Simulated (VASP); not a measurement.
VASP, PAW. Band gap of RbBr (rock salt) (no spin-orbit coupling).

```tsv
level	band gap (eV)
PBEsol (own cell)	4.22
SCAN (starting cell)	4.87
```

Task: Estimate the band gap from AM05 (own cell), LDA (own cell), RPBE (own cell) and from experiment.

Result: 
| Property | Result |
|---|---|
| AM05 (own cell) | 4.30 eV |
| LDA (own cell) | 4.16 eV |
| RPBE (own cell) | 4.26 eV |
| measured | 7.20 eV (as given by Aguado et al., (1998), arXiv:cond-mat/9809176) |

Only levels that ran to the end are used. Left out are those held back, those with too coarse a band path, GW runs whose mesh misses a band edge, hybrids' fits of cells that aren't cubic and levels without matching references; a question may draw on a part of the rest.

The compound is RbBr in the rock salt structure.
